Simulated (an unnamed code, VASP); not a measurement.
## ZnSnN2 in two plane-wave programs

Aim: how closely do two programs agree when they are given the same cell, functional and k mesh? The cell is taken from a series of runs on this material, whose earlier steps may have relaxed, scaled, displaced or heated it; both programs get it as it stands.

Main program and level: unnamed code; plane waves, with VASP 6.6.1 beside it; PBE, LDA and r2SCAN.

## 1. Set-up

The structure is orthorhombic, space group Pna2_1 (No. 33). Conventional cell: a = 5.854 Å, b = 6.737 Å, c = 5.481 Å, α = 90.00°, β = 90.00°, γ = 90.00°. Nearest to Zn lie 4 N at 2.05 to 2.07 Å. Sn has 4 N at 2.06 to 2.08 Å nearest. N has 2 Zn at 2.05 to 2.07 Å and 2 Sn at 2.07 to 2.08 Å nearest. N has 2 Zn at 2.05 Å and 2 Sn at 2.06 to 2.07 Å nearest. Farther neighbours and most contacts between anions are not listed.

As a file:

```
Zn Sn N
1.0
     5.85427    0.00000    0.00000
     0.00000    6.73745    0.00000
     0.00000    0.00000    5.48058
Zn Sn N
4 4 8
Cartesian
  3.4134 5.8949 5.4741
  2.4409 0.8426 2.7338
  5.3680 2.5262 2.7338
  0.4863 4.2113 5.4741
  3.4447 2.5270 5.4766
  2.4096 4.2105 2.7363
  5.3368 5.8957 2.7363
  0.5175 0.8418 5.4766
  3.4095 2.5223 2.0736
  2.4448 4.2152 4.8139
  5.3719 5.8910 4.8139
  0.4824 0.8464 2.0736
  3.3938 5.9006 2.0473
  2.4605 0.8369 4.7876
  5.3876 2.5318 4.7876
  0.4667 4.2056 2.0473
```

## 2. The unnamed code: single point, PBE

The unnamed code runs on its PAW soft_1 files.

With cell and atoms fixed, the geometry can't cause a difference; cores, projectors, grids and the points listed under the comparison can.

Contents of input.yaml:

```yaml
crystal:
  lattice:
    - [5.8542731, 0.0, 0.0]
    - [0.0, 6.7374542, 0.0]
    - [0.0, 0.0, 5.48058331]
  atoms:
    - { symbol: Zn, position: [0.58306262, 0.87494525, 0.99881237] }
    - { symbol: Zn, position: [0.41693738, 0.12505475, 0.49881237] }
    - { symbol: Zn, position: [0.91693738, 0.37494525, 0.49881237] }
    - { symbol: Zn, position: [0.08306262, 0.62505475, 0.99881237] }
    - { symbol: Sn, position: [0.58840042, 0.37506264, 0.9992746] }
    - { symbol: Sn, position: [0.41159958, 0.62493736, 0.4992746] }
    - { symbol: Sn, position: [0.91159958, 0.87506264, 0.4992746] }
    - { symbol: Sn, position: [0.08840042, 0.12493736, 0.9992746] }
    - { symbol: "N", position: [0.58239595, 0.37436694, 0.37835473] }
    - { symbol: "N", position: [0.41760405, 0.62563306, 0.87835473] }
    - { symbol: "N", position: [0.91760405, 0.87436694, 0.87835473] }
    - { symbol: "N", position: [0.08239595, 0.12563306, 0.37835473] }
    - { symbol: "N", position: [0.57971582, 0.87578583, 0.37355931] }
    - { symbol: "N", position: [0.42028418, 0.12421417, 0.87355931] }
    - { symbol: "N", position: [0.92028418, 0.37578583, 0.87355931] }
    - { symbol: "N", position: [0.07971582, 0.62421417, 0.37355931] }
kpoints:
  mp_grid: { grid: [4, 4, 4] }
  band_path:
    path:
      - [[0.0, 0.0, 0.0], [0.5, 0.0, 0.0], [0.5, 0.5, 0.0], [0.0, 0.5, 0.0], [0.0, 0.0, 0.0], [0.0, 0.0, 0.5], [0.5, 0.0, 0.5], [0.5, 0.5, 0.5], [0.0, 0.5, 0.5], [0.0, 0.0, 0.5]]
      - [[0.5, 0.0, 0.0], [0.5, 0.0, 0.5]]
      - [[0.0, 0.5, 0.0], [0.0, 0.5, 0.5]]
      - [[0.5, 0.5, 0.0], [0.5, 0.5, 0.5]]
    npoints: 10
hamiltonian:
  xc: pbe
  pseudopotentials: { kind: paw, paw: { folder: soft_1 } }
scf:
  occupations: { method: fermi_dirac, width: 0.02 }
  n_extra_bands: 9
output:
  eigenvalues: true
  forces: true
  stress: true
  write_density: true
  write_potential: true
  elf: true
  volumetric_format: npy
```

Run with:

```console
> dft run input.yaml --threads 2 --pin off --max-ram 92160MiB --backend cuda --events-out ev --progress --plain --runs-dir out --devices 1 --max-vram 13GiB
```

Numbers of over 12 decimals in the logs are rounded to 6 here.

What it wrote:

```text
scf.n_extra_bands = 9 over 72 filled bands (N_el = 144.0): the run solves 81 bands
GPUs: using 1 of 1 available (devices: 1).
Engine: dft, x86_64-unknown-linux-gnu
Pseudopotentials: kind: paw
Pseudopotential: Zn, paw, valence charge 12, recommended cutoff 420 eV (normal), soft_1/Zn.paw
Pseudopotential: Sn, paw, valence charge 14, recommended cutoff 420 eV (normal), soft_1/Sn.paw
Pseudopotential: N, paw, valence charge 5, recommended cutoff 420 eV (normal), soft_1/N.paw
Functional definition: PBE
  parameter kappa = 0.804
  parameter beta = 0.066725
  exchange = pbe_x(kappa = kappa, mu = beta*pi^2/3)
  correlation = pbe_c(beta = beta)
device memory: the entry about to start is reckoned to put 4.2 GiB on a device that reports 49.7 GiB free (of which the cap on the GPU budget leaves the run 13.0 GiB)
GPU FFT provider: cuFFT
GPU libraries: cuBLAS 13.8.2, cuFFT 12.4.0, cuSOLVER 12.3.4
Crystal: 16 atoms, lattice volume = 216.170 Å³
Basis set: ecut = 420 eV, 4231 PW (Γ), exchange–correlation on 80×96×80 points (8 copies of the dense FFT grid, shifted against one another)
Bands: 81, of which v1, the nominal top of the filled ones, is band 72 counted from 1 (71 counted from 0)
Symmetry: 4 space group operations
Space group: Pna21 (ITA 33), of the structure as read, at distance tolerance 6.0e-5 Å
k-points: 27 of 64 (time reversal used)
Non-local potential: Zn, projectors of the file, l = 0: 2, l = 1: 2, l = 2: 3, l = 3: 1
Non-local potential: Sn, projectors of the file, l = 0: 2, l = 1: 2, l = 2: 2, l = 3: 1
Non-local potential: N, projectors of the file, l = 0: 2, l = 1: 2, l = 2: 1
PAW form: soft (Blöchl's): semilocal exchange-correlation on the pseudo side does not see the compensation charge
PAW one-centre angular grid: Zn, 590 points (default); XC on 64 Gauss nodes
PAW one-centre angular grid: Sn, 590 points (default); XC on 64 Gauss nodes
PAW one-centre angular grid: N, 110 points (default); XC on 64 Gauss nodes
Initial density: superposition of atomic densities (chi_scale 0.1, normalization cell, long waves kept (reshape's long-wave potential 0.01 eV rms))
Initial wavefunctions: pseudopotential atomic-orbital guess
GPU buffer pool allocated for 76800 grid points (all kernels)
GPU transforms: local potential and band sums: pruned to the plane-wave sphere, on 40×45×40
Functional: x = pbe(κ = 0.804, μ = 0.219515), c = pbe(β = 0.066725)
SCF iter   1: F=—  HF=-40449.336959 eV  |F-HF|=—  |Δ(HF+E_count)|=         —  Δρ=8.74e-2  dr2=1.96e1  ethr=3.10e-3  ⟨swp⟩=6.2  Hψ=9112  notcnv=0
preconditioner: auto → Resta (q_TF=auto, 2.550 Å⁻¹)  ε∞=5.4  [insulator: Δε(μ)=1.084 eV  Ē_g=14.407 eV  σ=0.020 eV  W_gap=1.00  n_scr=64 (ndim 8)  ℏωp=30.3 eV  f_vac=0.000  D(μ)=0.00/eV (n_scr^D=0)  ε∞_Penn≈5.4]
SCF iter   2: F=—  HF=-40444.493119 eV  |F-HF|=—  |Δ(HF+E_count)|=    4.84e0  Δρ=3.24e-2  dr2=1.59e0  ethr=3.10e-3  ⟨swp⟩=3.1  Hψ=4377  notcnv=0  defer=54
SCF iter   3: F=—  HF=-40444.235563 eV  |F-HF|=—  |Δ(HF+E_count)|=   2.58e-1  Δρ=1.74e-2  dr2=5.31e-1  ethr=1.10e-3  ⟨swp⟩=3.0  Hψ=3435  notcnv=0  defer=54
SCF iter   4: F=—  HF=-40444.234935 eV  |F-HF|=—  |Δ(HF+E_count)|=   6.28e-4  Δρ=1.11e-2  dr2=1.41e-1  ethr=3.69e-4  ⟨swp⟩=2.8  Hψ=3530  notcnv=0  defer=54
SCF iter   5: F=—  HF=-40444.194273 eV  |F-HF|=—  |Δ(HF+E_count)|=   4.07e-2  Δρ=2.47e-3  dr2=9.90e-3  ethr=9.79e-5  ⟨swp⟩=2.0  Hψ=3912  notcnv=0  defer=60
SCF iter   6: F=—  HF=-40444.201932 eV  |F-HF|=—  |Δ(HF+E_count)|=   7.66e-3  Δρ=4.81e-4  dr2=4.00e-4  ethr=6.87e-6  ⟨swp⟩=2.0  Hψ=3694  notcnv=0  defer=60
SCF iter   7: F=—  HF=-40444.202681 eV  |F-HF|=—  |Δ(HF+E_count)|=   7.49e-4  Δρ=3.02e-4  dr2=1.64e-4  ethr=2.78e-7  ⟨swp⟩=2.0  Hψ=4002  notcnv=0  defer=60
SCF iter   8: F=—  HF=-40444.202264 eV  |F-HF|=—  |Δ(HF+E_count)|=   4.17e-4  Δρ=1.05e-4  dr2=2.20e-5  ethr=1.14e-7  ⟨swp⟩=2.0  Hψ=3528  notcnv=0  defer=60
SCF iter   9: F=—  HF=-40444.202723 eV  |F-HF|=—  |Δ(HF+E_count)|=   4.59e-4  Δρ=7.38e-5  dr2=1.24e-5  ethr=1.53e-8  ⟨swp⟩=2.0  Hψ=3531  notcnv=0  defer=60
SCF iter  10: F=—  HF=-40444.202722 eV  |F-HF|=—  |Δ(HF+E_count)|=   1.22e-6  Δρ=1.64e-5  dr2=4.02e-7  ethr=8.62e-9  ⟨swp⟩=2.0  Hψ=2616  notcnv=0  defer=60
SCF iter  11: F=-40444.202722 eV  HF=-40444.202722 eV  |F-HF|=1.76e-8  |Δ(HF+E_count)|=   3.91e-7  Δρ=3.83e-6  dr2=2.54e-8  ethr=6.94e-11  ⟨swp⟩=19.7  Hψ=21126  notcnv=0
SCF 1 converged in 11 iterations: F = -40444.202722 eV  dr2 = 2.54e-8
  Residual-converged pass: ⟨swp⟩=1.0  Hψ=2295  notcnv=0  max |occ|·‖R‖ = 7.0e-9 eV (tolerance 1.0e-8 eV)  dr2=2.54e-8  dr2_onsite=3.62e-9  max |Δocc| = 9.9e-13
  greatest PAW one-centre occupation: 0.993 electrons in one spin orbital (limit 2), on the Sn atom at site 5 (counted from 0), in its partial waves of l = 2
device memory: the entry about to start is reckoned to put 3.6 GiB on a device that reports 36.5 GiB free (of which the cap on the GPU budget leaves the run 13.0 GiB)
NSCF: frozen V_eff on 124 k-points
SCF converged after 11 iterations
Free energy (F): -40444.202722 eV
Harris-Foulkes:  -40444.202722 eV  (|F-HF|=1.76e-8)
Internal energy: -40444.202671 eV  (E = F + TS)
E sigma→0 (E₀):  -40444.202696 eV
Entropy (-TS):   -0.000052 eV (-0.003 meV/atom)
Fermi energy:    9.911230 eV
--- Per-component energies (eV) ---
  E_band       = -1.432827
  E_kinetic    = 2284.339341
  E_local      = -12746.164685  (includes V_loc(G=0)·N_el)
  E_nonlocal   = 4152.618711
  E_hartree    = 5291.963545
  E_xc         = -1287.214733
  E_vxc        = -1121.591667  (∫ρ·V_xc dr)
  E_paw        = -26105.869207  (= ΣΔE_a)
  E_vpaw       = -3154.562450  (= ΣTr[D̂ρ^β])
  E_aug_tail   = 0.007034  (compensation charges beyond the density's cutoff)
  E_ewald      = -12033.882677
  E_smearing   = -0.000052  (= −TS)
  E_closure    = 0.000000  (closes the sum)
  Σ components = -40444.202722   (vs F -40444.202722, Δ=0.00e0)
--- Forces (eV/Å), atoms counted from 1 ---
  atom   1  Zn     0.00270009    -0.00076464     0.00127762
  atom   2  Zn    -0.00270009     0.00076464     0.00127762
  atom   3  Zn    -0.00270009    -0.00076464     0.00127762
  atom   4  Zn     0.00270009     0.00076464     0.00127762
  atom   5  Sn    -0.01215767    -0.00020657     0.00758235
  atom   6  Sn     0.01215767     0.00020657     0.00758235
  atom   7  Sn     0.01215767    -0.00020657     0.00758235
  atom   8  Sn    -0.01215767     0.00020657     0.00758235
  atom   9  N      0.05107908    -0.09582960     0.06852821
  atom  10  N     -0.05107908     0.09582960     0.06852821
  atom  11  N     -0.05107908    -0.09582960     0.06852821
  atom  12  N      0.05107908     0.09582960     0.06852821
  atom  13  N     -0.05627179     0.09195415    -0.07738934
  atom  14  N      0.05627179    -0.09195415    -0.07738934
  atom  15  N      0.05627179     0.09195415    -0.07738934
  atom  16  N     -0.05627179    -0.09195415    -0.07738934
  max |Σ_I F_I| component: 4.67e-6 eV/Å
--- Stress (GPa, compression-positive) ---
        4.253566      -0.000000       0.000000
       -0.000000       4.290428      -0.000000
        0.000000      -0.000000       4.345631
  P = ⅓ Tr σ = 4.2965 GPa (42.965 kbar)
--- Band table (eV; the first three rows and the last of 27) ---
  k-point 0: bands = [... 68 lower, 9.0266, 9.7293, 9.7684, 9.8077, 10.0116, 12.6110, 13.4936, 14.1075, ... 5 higher]
  k-point 1: bands = [... 68 lower, 9.0740, 9.1116, 9.6362, 9.6690, 11.3649, 12.6066, 12.9409, 14.0276, ... 5 higher]
  k-point 2: bands = [... 68 lower, 9.3293, 9.3293, 9.3626, 9.3626, 12.3586, 12.3586, 13.2023, 13.2023, ... 5 higher]
  k-point 26: bands = [... 68 lower, 8.4640, 8.4640, 8.6542, 8.6542, 13.4802, 13.4802, 13.5091, 13.5091, ... 5 higher]
```

Elapsed: 13 s, on 1 × NVIDIA H100 80GB HBM3 (shared by up to 6 runs) with 2 threads of AMD EPYC 7R13 (Zen 3), shared host; peak memory 1.2 GiB.

[end of part 1 of 3]

[Lines on the potential files, build, host, timing and source positions are cut from VASP's logs without a mark.]

[Logs are printed without paths, hosts, clocks, repeated set-up lines and the standing remarks that a program may print on its own settings, such as how far it seeks lower states.]

[Hosts, paths, dates, database ids (printed as entryN), source tags and the programs' standing remarks are cut or masked in the printed files.]

[VASP runs that did not converge can be left out without a line of their own.]
